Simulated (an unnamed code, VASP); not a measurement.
# Cross-check of MnS (Rambergite) between VASP and the unnamed code

Wanted: the spread between two codes on one cell, functional and k mesh. The cell is taken from a series of VASP runs on this material, whose earlier steps may have relaxed, scaled or displaced it; both programs get it as it stands.

Calculated with the unnamed code; plane waves, with VASP 6.6.1 beside it; single point at PBE, DFT+U.

### 1. Starting point

The structure is hexagonal, space group P6_3mc (No. 186). The conventional cell has a = 3.976 Å, b = 3.976 Å, c = 6.432 Å, α = 90.00°, β = 90.00°, γ = 120.00°. Mn has 4 S at 2.41 to 2.48 Å nearest. S has 4 Mn at 2.41 to 2.48 Å nearest. Farther neighbours and most contacts between anions are not listed.

As a file:

```
Mn S
1.0
     3.97600    0.00000    0.00000
    -3.97600    6.88663    0.00000
     0.00000    0.00000    6.43200
Mn S
4 4
Direct
  0.33333 0.33333 0.00000
  0.33333 0.83333 0.00000
  0.66667 0.16667 0.50000
  0.66667 0.66667 0.50000
  0.33333 0.33333 0.38500
  0.33333 0.83333 0.38500
  0.66667 0.16667 0.88500
  0.66667 0.66667 0.88500
```

### 2. VASP: single point, PBE, DFT+U

A single point gives forces, pressure and levels at one fixed geometry, so differences don't come from the geometry; what else differs is listed under the comparison.

Lines of VASP's logs that name or quote its potential files are left out.

Contents of INCAR:

```
SYSTEM = MnS
PREC = Accurate
ENCUT = 350
EDIFF = 1E-06
NELM = 150
ISMEAR = -1
SIGMA = 0.1
LREAL = .FALSE.
ALGO = Normal
GGA = PE
NBANDS = 52
ISPIN = 2
MAGMOM = 4.5 -4.5 -4.5 4.5 0 0 0 0
LDAU = .TRUE.
LDAUTYPE = 2
LDAUL = 2 -1
LDAUU = 4 0
LDAUJ = 0 0
LDAUPRINT = 1
LASPH = .TRUE.
LMAXMIX = 4
LORBIT = 11
LWAVE = .FALSE.
LCHARG = .TRUE.
KPAR = 4
AMIX = 0.2
BMIX = 1E-04
AMIX_MAG = 0.8
BMIX_MAG = 1E-04
```

Contents of POSCAR:

```
MnS
1.0
    3.9760000000      0.0000000000      0.0000000000
   -3.9760000000      6.8866340108      0.0000000000
    0.0000000000      0.0000000000      6.4320000000
Mn S
4 4
Direct
    0.3333333333      0.3333333334      0.0000000000
    0.3333333333      0.8333333333      0.0000000000
    0.6666666667      0.1666666666      0.5000000000
    0.6666666667      0.6666666666      0.5000000000
    0.3333333333      0.3333333334      0.3850000000
    0.3333333333      0.8333333333      0.3850000000
    0.6666666667      0.1666666666      0.8850000000
    0.6666666667      0.6666666666      0.8850000000
```

Contents of KPOINTS:

```
Automatic mesh
0
Gamma
10 5 6
0 0 0
```

Potentials, in the order of the species: Mn_pv and S (PBE family, release 64).

Command:

```console
$ mpirun -np 4 vasp_std
```

Numbers of over 12 decimals in the logs are rounded to 6 here.

Log:

```text
[banner, memory and clock lines left out]
running    4 mpi-ranks, on    1 nodes
 distrk:  each k-point on    1 cores,    4 groups
 distr:  one band on    1 cores,    1 groups

 POSCAR found type information on POSCAR MnS
 POSCAR found :  2 types and       8 ions
 LDA part: xc-table for (Slater+PW92), standard interpolation
 POSCAR, INCAR and KPOINTS ok, starting setup
 FFT: planning ... GRIDC
 FFT: planning ... GRID_SOFT
 FFT: planning ... GRID
 WAVECAR not read
 entering main loop
       N       E                     dE             d eps       ncg     rms          rms(c)
DAV:   1     0.697735151668E+03    0.69774E+03   -0.34383E+04 17400   0.116E+03
DAV:   2     0.170158415322E+02   -0.68072E+03   -0.64591E+03 15580   0.367E+02
DAV:   3    -0.489599968250E+02   -0.65976E+02   -0.64818E+02 18224   0.118E+02
DAV:   4    -0.513531405202E+02   -0.23931E+01   -0.23839E+01 18220   0.217E+01
DAV:   5    -0.513994335056E+02   -0.46293E-01   -0.46272E-01 17952   0.355E+00    0.201E+01
DAV:   6    -0.521779100530E+02   -0.77848E+00   -0.13261E+01 18032   0.263E+01    0.194E+01
DAV:   7    -0.521330185296E+02    0.44892E-01   -0.51706E+00 18900   0.143E+01    0.176E+01
DAV:   8    -0.521155039211E+02    0.17515E-01   -0.15477E+00 16880   0.585E+00    0.104E+01
DAV:   9    -0.521121250238E+02    0.33789E-02   -0.96816E-02 18196   0.348E+00    0.720E+00
DAV:  10    -0.521178901129E+02   -0.57651E-02   -0.12043E-01 18224   0.159E+00    0.157E+00
DAV:  11    -0.521112889097E+02    0.66012E-02   -0.31909E-02 19712   0.163E+00    0.594E-01
DAV:  12    -0.521119797830E+02   -0.69087E-03   -0.14720E-02 15712   0.952E-01    0.366E-01
DAV:  13    -0.521123660294E+02   -0.38625E-03   -0.26618E-03 19704   0.431E-01    0.403E-01
DAV:  14    -0.521122183443E+02    0.14769E-03   -0.79802E-04 16940   0.280E-01    0.106E-01
DAV:  15    -0.521122446361E+02   -0.26292E-04   -0.50154E-04 19468   0.129E-01    0.557E-02
DAV:  16    -0.521122380493E+02    0.65868E-05   -0.51696E-05 18300   0.335E-02    0.132E-02
DAV:  17    -0.521122377696E+02    0.27967E-06   -0.37875E-06 16444   0.172E-02
   1 F= -.52112238E+02 E0= -.52112238E+02  d E =-.297449E-06  mag=     0.0000
```

Parts of OUTCAR (step 2):

```text
ion  position               nearest neighbor table
   1  0.333  0.333  0.000-   8 2.41   7 2.41   7 2.41   5 2.48
   2  0.333  0.833  0.000-   7 2.41   8 2.41   8 2.41   6 2.48
   3  0.667  0.167  0.500-   6 2.41   5 2.41   5 2.41   7 2.48
   4  0.667  0.667  0.500-   5 2.41   6 2.41   6 2.41   8 2.48
   5  0.333  0.333  0.385-   4 2.41   3 2.41   3 2.41   1 2.48
   6  0.333  0.833  0.385-   3 2.41   4 2.41   4 2.41   2 2.48
   7  0.667  0.167  0.885-   2 2.41   1 2.41   1 2.41   3 2.48
   8  0.667  0.667  0.885-   1 2.41   2 2.41   2 2.41   4 2.48

  LATTYP: Found a simple orthorhombic cell.
 ALAT       =     3.9760000000
 B/A-ratio  =     1.6177062374
 C/A-ratio  =     1.7320508075

 Subroutine GETGRP returns: Found  4 space group operations
 (whereof  2 operations were pure point group operations)

The static configuration has the point symmetry C_1h.
 The point group associated with its full space group is C_2v.

 Found     72 irreducible k-points:

   k-points           NKPTS =     72   k-points in BZ     NKDIM =     72   number of bands    NBANDS=     52

   dimension x,y,z NGX =    24 NGY =   50 NGZ =   40
   dimension x,y,z NGXF=    48 NGYF=  100 NGZF=   80

   ENCUT  =  350.0 eV  25.72 Ry    5.07 a.u.   6.07 12.13  9.81*2*pi/ulx,y,z

   NELECT =      76.0000    total number of electrons

 k-points in reciprocal lattice and weights: Automatic mesh
   0.00000000  0.00000000  0.00000000       0.003
   0.10000000  0.00000000  0.00000000       0.013
   0.20000000  0.00000000  0.00000000       0.013
   0.30000000  0.00000000  0.00000000       0.013
   0.40000000  0.00000000  0.00000000       0.013
   0.50000000  0.00000000  0.00000000       0.003
   0.00000000  0.20000000  0.00000000       0.007
   0.10000000  0.20000000  0.00000000       0.013
   0.20000000  0.20000000  0.00000000       0.013
[...]
0.50000000  0.40000000  0.50000000       0.007
  -0.40000000  0.40000000  0.50000000       0.007

[...]
o =  0.0666  v =  0.0000  0.0000  0.0000  0.0000  0.0000 -0.8577  0.0000  0.0000  0.5141 -0.0000      0.0000  0.0000  0.0000  0.0000  0.0000  0.0000  0.0000  0.0000  0.0000  0.0000
  o =  0.0703  v =  0.0000  0.0000  0.0000  0.0000  0.0000  0.0000  0.5180  0.0748 -0.0000 -0.8521      0.0000  0.0000  0.0000  0.0000  0.0000  0.0000  0.0000  0.0000  0.0000  0.0000
  o =  0.9307  v =  0.5507  0.0000  0.0000  0.8347  0.0000  0.0000  0.0000  0.0000  0.0000  0.0000      0.0000  0.0000  0.0000  0.0000  0.0000  0.0000  0.0000  0.0000  0.0000  0.0000
  o =  0.9315  v =  0.0000  0.8395 -0.1005 -0.0000  0.5340  0.0000  0.0000  0.0000  0.0000  0.0000      0.0000  0.0000  0.0000  0.0000  0.0000  0.0000  0.0000  0.0000  0.0000  0.0000
  o =  0.9320  v =  0.0000 -0.5407 -0.0564 -0.0000  0.8393  0.0000  0.0000  0.0000  0.0000  0.0000      0.0000  0.0000  0.0000  0.0000  0.0000  0.0000  0.0000  0.0000  0.0000  0.0000
  o =  0.9345  v = -0.8347  0.0000  0.0000  0.5507  0.0000  0.0000  0.0000  0.0000  0.0000  0.0000      0.0000  0.0000  0.0000  0.0000  0.0000  0.0000  0.0000  0.0000  0.0000  0.0000
  o =  0.9364  v =  0.0000  0.0542  0.9933 -0.0000  0.1017  0.0000  0.0000  0.0000  0.0000  0.0000      0.0000  0.0000  0.0000  0.0000  0.0000  0.0000  0.0000  0.0000  0.0000  0.0000

 average (electrostatic) potential at core
       1 -70.6930       2 -70.6930       3 -70.6930       4 -70.6930       5 -87.0033
       6 -87.0033       7 -87.0033       8 -87.0033

 E-fermi :   4.6629

 spin component 1
 k-point     1 :       0.0000    0.0000    0.0000
  band No.  band energies     occupation
    ...
     34       2.5197      1.00000
     35       2.8696      1.00000
     36       2.9480      1.00000
     37       3.0353      1.00000
     38       3.1072      1.00000
     39       6.0153      0.00000
     40       6.3302      0.00000
     41       6.8229      0.00000
     42       7.0792      0.00000
     43       7.1517      0.00000
    ...

 k-point     2 :       0.1000    0.0000    0.0000
  band No.  band energies     occupation
    ...
     34       2.3390      1.00000
     35       2.7482      1.00000
     36       2.7905      1.00000
     37       2.9098      1.00000
     38       2.9484      1.00000
     39       6.3459      0.00000
     40       6.4306      0.00000
     41       6.8630      0.00000
     42       6.9670      0.00000
     43       6.9892      0.00000
    ...

 k-point     3 :       0.2000    0.0000    0.0000
  band No.  band energies     occupation
    ...
     34       1.9668      1.00000
     35       2.3416      1.00000
     36       2.4417      1.00000
     37       2.8040      1.00000
     38       2.8118      1.00000
     39       6.4649      0.00000
     40       6.7296      0.00000
     41       6.7784      0.00000
     42       6.8478      0.00000
     43       7.0673      0.00000
    ...

 k-point     4 :       0.3000    0.0000    0.0000
  band No.  band energies     occupation
    ...
     34       1.8418      1.00000
     35       2.0671      1.00000
     36       2.1702      1.00000
     37       2.5987      1.00000
     38       2.7390      1.00000
     39       6.4140      0.00000
     40       6.5764      0.00000
     41       6.6326      0.00000
     42       6.7112      0.00000
     43       7.0080      0.00000
    ...

 k-point     5 :       0.4000    0.0000    0.0000
  band No.  band energies     occupation
    ...
     34       1.6934      1.00000
     35       1.9055      1.00000
     36       2.0959      1.00000
     37       2.3292      1.00000
     38       2.7888      1.00000
     39       6.2698      0.00000
     40       6.3663      0.00000
     41       6.4632      0.00000
     42       6.6172      0.00000
     43       7.0485      0.00000
    ...

 k-point     6 :       0.5000    0.0000    0.0000
  band No.  band energies     occupation
    ...
     34       1.6932      1.00000
     35       1.8289      1.00000
     36       2.0739      1.00000
     37       2.1903      1.00000
     38       2.8567      1.00000
     39       6.1388      0.00000
     40       6.3102      0.00000
     41       6.4938      0.00000
     42       6.5066      0.00000
     43       7.0939      0.00000
    ...

  Total        4.4379201      3.7957021      1.7512075      0.0000000      0.0000000      0.0000000
  in kB       40.3729651     34.5305339     15.9312105      0.0000000      0.0000000      0.0000000
  external PRESSURE =      30.2782365 kB  Pullay stress =       0.0000000 kB

  energy-cutoff  :      350.00
  volume of cell :      176.12
      direct lattice vectors                 reciprocal lattice vectors
     3.976000000  0.000000000  0.000000000     0.251509054  0.145208820  0.000000000
    -3.976000000  6.886634011  0.000000000     0.000000000  0.145208820  0.000000000
     0.000000000  0.000000000  6.432000000     0.000000000  0.000000000  0.155472637

 POSITION                                       TOTAL-FORCE (eV/Angst)
 -----------------------------------------------------------------------------------
     -0.00000      2.29554      0.00000         0.000000      0.008068      0.239491
     -1.98800      5.73886      0.00000         0.000000      0.008068      0.239491
      1.98800      1.14777      3.21600        -0.000000     -0.008068      0.239491
      0.00000      4.59109      3.21600        -0.000000     -0.008068      0.239491
     -0.00000      2.29554      2.47632         0.000000      0.031689     -0.239491
     -1.98800      5.73886      2.47632         0.000000      0.031689     -0.239491
      1.98800      1.14777      5.69232        -0.000000     -0.031689     -0.239491
      0.00000      4.59109      5.69232        -0.000000     -0.031689     -0.239491
 -----------------------------------------------------------------------------------
    total drift:                               -0.000001     -0.000003     -0.001100

  FREE ENERGIE OF THE ION-ELECTRON SYSTEM (eV)
  ---------------------------------------------------
  free  energy   TOTEN  =       -52.1122377696 eV

  energy  without entropy=      -52.1122374722  energy(sigma->0) =      -52.11223762

 total charge
# of ion       s       p       d       tot
------------------------------------------
    1        0.262   6.210   4.891  11.362
    2        0.262   6.210   4.891  11.362
    3        0.262   6.210   4.891  11.362
    4        0.262   6.210   4.891  11.362
    5        1.312   2.482   0.000   3.793
    6        1.312   2.482   0.000   3.793
    7        1.312   2.482   0.000   3.793
    8        1.312   2.482   0.000   3.793
--------------------------------------------------
tot          6.293  34.765  19.563  60.621

 magnetization (x)
# of ion       s       p       d       tot
------------------------------------------
    1        0.033   0.045   4.411   4.489
    2       -0.033  -0.045  -4.411  -4.489
    3       -0.033  -0.045  -4.411  -4.489
    4        0.033   0.045   4.411   4.489
    5        0.000   0.001   0.000   0.002
    6       -0.000  -0.001   0.000  -0.002
    7       -0.000  -0.001   0.000  -0.002
    8        0.000   0.001   0.000   0.002
--------------------------------------------------
tot          0.000   0.000  -0.000  -0.000

[... 1 further part left out ...]
```

The run ends at a pressure of 3.03 GPa, with forces up to 0.24 eV/Å.

[end of part 1 of 2]

[Lines on the potential files, build, host, timing and source positions are cut from VASP's logs without a mark.]

[Logs are printed without paths, hosts, clocks, repeated set-up lines and the standing remarks that a program may print on its own settings, such as how far it seeks lower states.]

[Hosts, paths, dates, database ids (printed as entryN), source tags and the programs' standing remarks are cut or masked in the printed files.]
